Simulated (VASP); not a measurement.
Runs of VASP 6.6.1 on PmSe. It takes space group Fm-3m (No. 225, cubic). The conventional cell has a = 5.921 Å, b = 5.921 Å, c = 5.921 Å, α = 90.00°, β = 90.00°, γ = 90.00°. Around Pm (site symmetry m-3m) lie 6 Se at 2.96 Å. Se (site symmetry m-3m) is surrounded by 6 Pm at 2.96 Å. The cell comes from a database or a generator and needn't be the stable form of this composition.

```tsv
task	level	cell	cutoff (eV)	smearing	gap on the mesh (eV)	pressure (GPa)	moment (μB)	relaxed volume (Å³/atom)
relaxation of cell and atoms	r2SCAN	relaxed	600	gaussian 0.05 eV	none	0.0	4.87	(a)
single point	r2SCAN	as given	520	fermi-dirac 0.05 eV	none	3.9	4.78	-
relaxation of cell and atoms	LAK	relaxed	600	gaussian 0.05 eV	none	0.0	4.89	(b)
relaxation of cell and atoms	r2SCAN+D3(BJ)	relaxed	600	gaussian 0.05 eV	none	0.0	4.85	(c)
```

Alike in all rows: potentials or basis VASP PAW PBE potentials, release 64 (Pm, Se); spin collinear, ferromagnetic start; k mesh 8 × 8 × 8.

Task: Fill in the values left out.

Result: (a) 27.65; (b) 29.13; (c) 27.07.

Caveats: the magnetic or orbital state may not be the lowest; the PAW data sets were made with another functional, which shifts forces and pressure a little; spin-orbit coupling is left out, which moves the levels of the heavy elements; without U or exact exchange the f levels are misplaced, which can close gaps and shift moments and volumes; pairwise dispersion overbinds metals, which lowers pressure and volume (some runs).

A k mesh can miss the band edges, and the runs leave out spin-orbit coupling on Pm, Se.

A gap of «none» marks a metal or a gap under the smearing width.

Not every run made on this cell is shown here.

Wall time of the runs with 2 atoms in the input: r2SCAN single point, 2.7 min; r2SCAN+D3(BJ) cell relaxation, 7.8 min; r2SCAN cell relaxation, 9.1 min; LAK cell relaxation, 17 min. They ran on one MPI rank of Intel Xeon Platinum 8559C (Emerald Rapids). Launch command: `mpirun -np 1 vasp_std > vasp.out`. Each time covers all that its run computed. The hosts were shared, so the times are rough.
